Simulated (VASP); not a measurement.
# La2O3: which input changes matter

Which changes to a sound input spoil a run on La2O3, which are harmless, and which give a warning? All runs use LDA. The start is a computed cell from the Materials Project.

Calculated with VASP 6.6.1; LDA; plane waves and PAW (La, O).

This is a report of a sequence of runs, with most program output left out.

### 1. Set-up

Symmetry: P-3m1, No. 164, trigonal system. Conventional cell: a = 3.931 Å, b = 3.931 Å, c = 6.112 Å, α = 90.00°, β = 90.00°, γ = 120.00°. Nearest to La lie 7 O at 2.36 to 2.72 Å. O has 4 La at 2.36 to 2.44 Å nearest. Nearest to O lie 6 La at 2.72 Å. Farther neighbours and most contacts between anions are not listed.

Coordinates:

```cif
data_structure
_symmetry_space_group_name_H-M 'P 1'
_symmetry_Int_Tables_number 1
_cell_length_a 3.9308
_cell_length_b 3.9308
_cell_length_c 6.1120
_cell_angle_alpha 90.000
_cell_angle_beta 90.000
_cell_angle_gamma 120.000
_cell_volume 81.78
loop_
_atom_site_label
_atom_site_type_symbol
_atom_site_fract_x
_atom_site_fract_y
_atom_site_fract_z
_atom_site_occupancy
La1 La 0.66667 0.33333 0.75376 1
La2 La 0.33333 0.66667 0.24624 1
O3 O 0.66667 0.33333 0.35411 1
O4 O 0.33333 0.66667 0.64589 1
O5 O 0.00000 0.00000 0.00000 1
```

### 2. Reference run

A single point gives energy, forces and stress at these settings. LDA, the lowest rung, knows the local density alone.

Contents of INCAR:

```
SYSTEM = La2O3
PREC = Accurate
ENCUT = 520
EDIFF = 1E-06
NELM = 100
ISMEAR = -1
SIGMA = 0.05
LREAL = .FALSE.
ALGO = Normal
GGA = CA
NBANDS = 26
LASPH = .TRUE.
LORBIT = 11
LWAVE = .FALSE.
LCHARG = .FALSE.
KPAR = 4
ISIF = 2
```

Contents of POSCAR:

```
La2O3
1.0
    3.9307778780      0.0000000000      0.0000000000
   -1.9653889390      3.4041534990      0.0000000000
    0.0000000000      0.0000000000      6.1119535200
La O
2 3
Direct
    0.6666666700      0.3333333300      0.7537643200
    0.3333333300      0.6666666700      0.2462356800
    0.6666666700      0.3333333300      0.3541093500
    0.3333333300      0.6666666700      0.6458906500
    0.0000000000      0.0000000000      0.0000000000
```

Contents of KPOINTS:

```
Automatic mesh
0
Gamma
7 7 4
0 0 0
```

PAW data sets: La and O (LDA family, release 64).

Started as:

```bash
mpirun -np 4 vasp_std
```

Run time: 15 s. Hardware: 4 MPI ranks of AMD EPYC 9R45, shared host; peak memory 0.78 GiB.

The gap is read on the k-mesh alone, so it is an upper bound where the band edges lie off the mesh. At this level the cell is under a tension of 6.4 GPa, so at these settings it is away from equilibrium.

This step gave:

```yaml
scf_cycles: 16
electrons: 40
bands: 26
irreducible_k_points: 28
symmetry_operations: 12
free_energy_toten: -45.82 eV
fermi_energy: 6.844 eV
pressure: -6.356 GPa
metallic: no
valence_top_at_k: 0.4286, 0, 0.5
conduction_bottom_at_k: 0.4286, 0, 0
least_direct_gap_at_k: 0.2857, 0.2857, 0
gap_on_the_k_mesh: 3.793 eV
least_direct_gap_on_the_k_mesh: 3.953 eV
```

Force by atom:

```
atom  x (eV/Å)  y (eV/Å)  z (eV/Å)   size
 La1     0.000     0.000    -0.159  0.159
 La2     0.000     0.000     0.159  0.159
  O3     0.000     0.000     0.015  0.015
  O4     0.000     0.000    -0.015  0.015
  O5     0.000     0.000     0.000  0.000
```

The pressure is -6.36 GPa and the largest force 0.159 eV/Å, so the cell is not at a minimum at these settings.

### 3. Self-consistent run (LDA), changed input

A single point gives energy, forces and stress at these settings. Some settings are moved from the usual, to see what they do.

INCAR: that of step 2 with these lines changed.

```diff
@@ -10,3 +10,3 @@
 GGA = CA
-NBANDS = 26
+NBANDS = 24
 LASPH = .TRUE.
@@ -17 +17,2 @@
 ISIF = 2
+NELECT = 39.9
```

POSCAR is that of step 2.

KPOINTS is that of step 2.

Started as:

```bash
mpirun -np 4 vasp_std
```

Run time: 15 s. Hardware: 4 MPI ranks; peak memory 0.77 GiB.

The run converged; its settings lie outside those of the reference runs, so its numbers are set aside.

Settings moved from the usual: NBANDS = 24 and NELECT = 39.9.

NELECT differs from the neutral count, so the cell is charged against a uniform background: another system, not a numerical setting.

### 4. A single point (LDA), changed input

This step: LDA, DFT+U; plane waves and PAW (La, O) (VASP 6.6.1).

This run is made with a changed input; what comes of it follows.

Contents of INCAR:

```
SYSTEM = La2O3
PREC = Accurate
ENCUT = 520
EDIFF = 1E-06
NELM = 98
ISMEAR = -1
SIGMA = 0.05
LREAL = .FALSE.
ALGO = Normal
GGA = CA
NBANDS = 26
LASPH = .TRUE.
LORBIT = 11
LWAVE = .FALSE.
LCHARG = .FALSE.
KPAR = 4
ISIF = 2
LDAU = .TRUE.
LDAUTYPE = 2
LDAUL = 2 2 2 2 2
LDAUU = 4
```

POSCAR is that of step 3.

KPOINTS is that of step 3.

Started as:

```bash
mpirun -np 4 vasp_std
```

The job ended after 4.6 s (4 MPI ranks).

The input was rejected at the start.

VASP's message: “Error reading item LDAUU from file INCAR. Error code was IERR= 5 ... .”. No number of this run is used.

The fault in the input: wrong count of Hubbard values (LDAU = true, LDAUTYPE = 2, LDAUL = "2 2 2 2 2" and LDAUU = "4"). LDAUL, LDAUU and LDAUJ need one entry a species.

### 5. Total energy, forces and stress (LDA), changed input

This step: LDA; plane waves and PAW (La, O) (VASP 6.6.1).

Contents of INCAR:

```
SYSTEM = La2O3
PREC = Accurate
ENCUT = 600
EDIFF = 1E-06
NELM = 100
ISMEAR = -1
SIGMA = 0.05
LREAL = .FALSE.
ALGO = Normal
GGA = CA
NBANDS = 22
LASPH = .TRUE.
LORBIT = 11
LWAVE = .FALSE.
LCHARG = .FALSE.
KPAR = 4
ISIF = 2
```

POSCAR is that of step 4.

Contents of KPOINTS:

```
Automatic mesh
0
Gamma
2 2 1
0 0 0
```

Started as:

```bash
mpirun -np 4 vasp_std
```

Elapsed: 5 s, on 4 MPI ranks; peak memory 0.63 GiB.

The run converged; its settings lie outside those of the reference runs, so its numbers are set aside.

Against the sound run on this cell (reference run) the energy at zero smearing moves by +145.9 meV an atom and the pressure by +2.14 GPa.

Settings moved from the usual: ENCUT = 600, k-mesh = 2×2×1 and NBANDS = 22.

The mesh holds 2 irreducible points against 28.

### 6. Relaxing cell and atoms (LDA), changed input

Properties are meant for the cell that this level of theory prefers, so cell and atoms are relaxed first (ISIF = 3) until forces and stress are small; EDIFFG sets the threshold. Some settings are moved from the usual, to see what they do.

Contents of INCAR:

```
SYSTEM = La2O3
PREC = Accurate
ENCUT = 600
EDIFF = 1E-06
NELM = 100
ISMEAR = -5
SIGMA = 0.1
LREAL = .FALSE.
ALGO = Normal
GGA = CA
NBANDS = 26
LASPH = .TRUE.
LORBIT = 11
LWAVE = .FALSE.
LCHARG = .FALSE.
KPAR = 4
IBRION = 2
NSW = 60
ISIF = 3
EDIFFG = -0.01
NELECT = 40.1
```

POSCAR is that of step 5.

Contents of KPOINTS:

```
Automatic mesh
0
Gamma
7 7 4
0 0 0
```

Started as:

```bash
mpirun -np 4 vasp_std
```

The job ended after 1.9 min (4 MPI ranks; peak memory 0.9 GiB).

The run converged; its settings lie outside those of the reference runs, so its numbers are set aside.

Settings moved from the usual: ISMEAR = -5, SIGMA = 0.1, ENCUT = 600 and NELECT = 40.1.

NELECT differs from the neutral count, so the cell is charged against a uniform background: another system, not a numerical setting. With tetrahedra SIGMA is not used.

### 7. Full relaxation (LDA), changed input

This step: LDA, DFT+U; plane waves and PAW (La, O) (VASP 6.6.1).

Contents of INCAR:

```
SYSTEM = La2O3
PREC = Accurate
ENCUT = 520
EDIFF = 1E-06
NELM = 62
ISMEAR = -1
SIGMA = 0.05
LREAL = .FALSE.
ALGO = Normal
GGA = CA
NBANDS = 26
LASPH = .TRUE.
LORBIT = 11
LWAVE = .FALSE.
LCHARG = .FALSE.
KPAR = 4
IBRION = 2
NSW = 30
ISIF = 3
EDIFFG = -0.01
LDAU = .TRUE.
LDAUTYPE = 2
LDAUL = 2 2 2 2 2
LDAUU = 4
```

POSCAR is that of step 6.

KPOINTS is that of step 6.

Started as:

```bash
mpirun -np 4 vasp_std
```

Elapsed: 4.6 s, on 4 MPI ranks.

The input was rejected at the start.

VASP's message: “Error reading item LDAUU from file INCAR. Error code was IERR= 5 ... .”. No number of this run is used.

The fault in the input: wrong count of Hubbard values (LDAU = true, LDAUTYPE = 2, LDAUL = "2 2 2 2 2" and LDAUU = "4"). LDAUL, LDAUU and LDAUJ need one entry a species.

### 8. A single point (LDA), changed input, try 2

This step: LDA; plane waves and PAW (La, O) (VASP 6.6.1).

Contents of INCAR:

```
SYSTEM = La2O3
PREC = Accurate
ENCUT = 520
EDIFF = 1E-08
NELM = 100
ISMEAR = -1
SIGMA = 0.05
LREAL = .FALSE.
ALGO = Normal
GGA = CA
NBANDS = 26
LASPH = .TRUE.
LORBIT = 11
LWAVE = .FALSE.
LCHARG = .FALSE.
KPAR = 4
ISIF = 2
BMIX = 2
```

POSCAR is that of step 7.

KPOINTS is that of step 7.

Started as:

```bash
mpirun -np 4 vasp_std
```

The job ended after 19 s (4 MPI ranks; peak memory 0.77 GiB).

BMIX acts on the way to self-consistency or on speed; a fully converged result doesn't depend on them, though slow mixing can meet EDIFF with the stress still off. At this level the cell is under a tension of 6.3 GPa, so at these settings it is away from equilibrium.

This step gave:

- SCF cycles: 20
- Fermi energy: 6.851 eV
- pressure: -6.349 GPa

Force by atom:

```
atom  x (eV/Å)  y (eV/Å)  z (eV/Å)   size
 La1     0.000     0.000    -0.159  0.159
 La2     0.000     0.000     0.159  0.159
  O3     0.000     0.000     0.015  0.015
  O4     0.000     0.000    -0.015  0.015
  O5     0.000     0.000     0.000  0.000
```

Against the reference run the energy at zero smearing moves by -0.00 meV an atom and the pressure by +0.01 GPa.

### 9. Full relaxation (LDA)

The start need not lie at this functional's minimum. ISIF = 3 frees volume, shape and positions, and EDIFFG sets the threshold on forces and stress at which the search stops.

INCAR: that of step 8 with these lines changed.

```diff
@@ -3,3 +3,3 @@
 ENCUT = 520
-EDIFF = 1E-08
+EDIFF = 1E-06
 NELM = 100
@@ -16,3 +16,5 @@
 KPAR = 4
-ISIF = 2
-BMIX = 2
+IBRION = 2
+NSW = 60
+ISIF = 3
+EDIFFG = -0.01
```

POSCAR is that of step 8.

KPOINTS is that of step 8.

Started as:

```bash
mpirun -np 4 vasp_std
```

It took 1.7 min on 4 MPI ranks; peak memory 0.8 GiB.

The run keeps the 12 symmetry operations of its start, so it cannot find a distortion of lower symmetry.

The steps of the relaxation:

```
step  energy less that of the first step (eV)  largest force (eV/Å)  pressure (GPa)  volume (Å³)
   1                                   0.0000                0.1588           -6.36        81.78
   2                                   0.0306                0.8300            8.65        74.34
   3                                  -0.0740                0.2617           -0.19        78.27
   4                                  -0.0740                0.2708           -0.06        78.20
   5                                  -0.0793                0.0430            0.03        77.88
   6                                  -0.0797                0.0410            0.07        77.78
   7                                  -0.0806                0.0452           -0.08        77.80
   8                                  -0.0809                0.0496           -0.22        77.83
   9                                  -0.0810                0.0508            0.26        77.57
  10                                  -0.0811                0.0379            0.10        77.65
  11                                  -0.0813                0.0123            0.04        77.65
  12                                  -0.0813                0.0095            0.02        77.65
```

```
conventional cell, symmetrised  before  after  change
                         a (Å)   3.931  3.883  -1.2 %
                         b (Å)   3.931  3.883  -1.2 %
                         c (Å)   6.112  5.947  -2.7 %
              volume (Å³/atom)   16.36  15.53  -5.1 %
```

The atoms that moved most (Å, as changes of fractional coordinates times the final cell):

```
atom     dx     dy      dz  length
 La2  0.000  0.000  -0.015   0.015
 La1  0.000  0.000   0.015   0.015
```

The relaxed structure:

```cif
data_structure
_symmetry_space_group_name_H-M 'P 1'
_symmetry_Int_Tables_number 1
_cell_length_a 3.8828
_cell_length_b 3.8828
_cell_length_c 5.9472
_cell_angle_alpha 90.000
_cell_angle_beta 90.000
_cell_angle_gamma 120.000
_cell_volume 77.65
loop_
_atom_site_label
_atom_site_type_symbol
_atom_site_fract_x
_atom_site_fract_y
_atom_site_fract_z
_atom_site_occupancy
La1 La 0.66667 0.33333 0.75623 1
La2 La 0.33333 0.66667 0.24377 1
O3 O 0.66667 0.33333 0.35338 1
O4 O 0.33333 0.66667 0.64662 1
O5 O 0.00000 0.00000 0.00000 1
```

Numbers from this step:

```
free energy (TOTEN)             : -45.90 eV
Fermi energy                    : 7.279 eV
pressure                        : 0.02114 GPa
valence top at k                : 0.2857, 0.2857, 0.5
conduction bottom at k          : 0.2857, 0.2857, 0
SCF cycles over all ionic steps : 97
gap on the k-mesh               : 3.831 eV
least direct gap on the k-mesh  : 3.955 eV
```

It ends with a largest force of 0.010 eV/Å and a pressure of 0.02 GPa.

### 10. Side by side

| changed | job | ended | energy (meV/atom) | pressure (GPa) | volume (%) |
| --- | --- | --- | --- | --- | --- |
| NBANDS = 24, NELECT = 39.9 | single point | converged, with a warning or advice | - | - | - |
| LDAU = True, LDAUTYPE = 2, LDAUL = 2 2 2 2 2, LDAUU = 4 | single point | refused | - | - | - |
| ENCUT = 600, k = 2×2×1, NBANDS = 22 | single point | converged | +145.86 | +2.14 | - |
| ISMEAR = -5, SIGMA = 0.1, ENCUT = 600, NELECT = 40.1 | relaxation | converged, with a warning or advice | - | - | +1.7 |
| LDAU = True, LDAUTYPE = 2, LDAUL = 2 2 2 2 2, LDAUU = 4 | relaxation | refused | - | - | - |
| EDIFF = 1e-08, BMIX = 2.0 | single point | converged | -0.00 | +0.01 | - |

### 11. Summary of results

```
NBANDS = 24, NELECT = 39.9 (single point)                              : converged, with a warning or advice
LDAU = True, LDAUTYPE = 2, LDAUL = 2 2 2 2 2, LDAUU = 4 (single point) : refused
ENCUT = 600, k = 2×2×1, NBANDS = 22 (single point)                     : converged, +145.86 meV/atom
ISMEAR = -5, SIGMA = 0.1, ENCUT = 600, NELECT = 40.1 (relaxation)      : converged, with a warning or advice, volume +1.7 %
LDAU = True, LDAUTYPE = 2, LDAUL = 2 2 2 2 2, LDAUU = 4 (relaxation)   : refused
EDIFF = 1e-08, BMIX = 2.0 (single point)                               : converged, -0.00 meV/atom
```

**Reading.** Changes that show themselves, by a stop, a warning or no convergence: NBANDS = 24, NELECT = 39.9; LDAU = True, LDAUTYPE = 2, LDAUL = 2 2 2 2 2, LDAUU = 4; ISMEAR = -5, SIGMA = 0.1, ENCUT = 600, NELECT = 40.1; LDAU = True, LDAUTYPE = 2, LDAUL = 2 2 2 2 2, LDAUU = 4 (where several settings stand together, the step names the one at fault, if it is known). Changes that converge quietly and move the result by over 10 meV an atom or 1 % in volume: ENCUT = 600, k = 2×2×1, NBANDS = 22. Changes with no effect beyond 1 meV an atom and 0.1 GPa here: EDIFF = 1e-08, BMIX = 2.0. Differences of single points are from the reference run, and of volumes from the sound relaxation.

[Lines on the potential files, build, host, timing and source positions are cut from VASP's logs without a mark.]

[Logs are printed without paths, hosts, clocks, repeated set-up lines and the standing remarks that a program may print on its own settings, such as how far it seeks lower states.]

[Hosts, paths, dates, database ids (printed as entryN), source tags and the programs' standing remarks are cut or masked in the printed files.]

[A measured line is paired with the nearest computed mode of its activity, which favours agreement.]

[In band tables of VASP the shares of atoms and orbitals are scaled to a sum of 1 inside the atoms' spheres.]
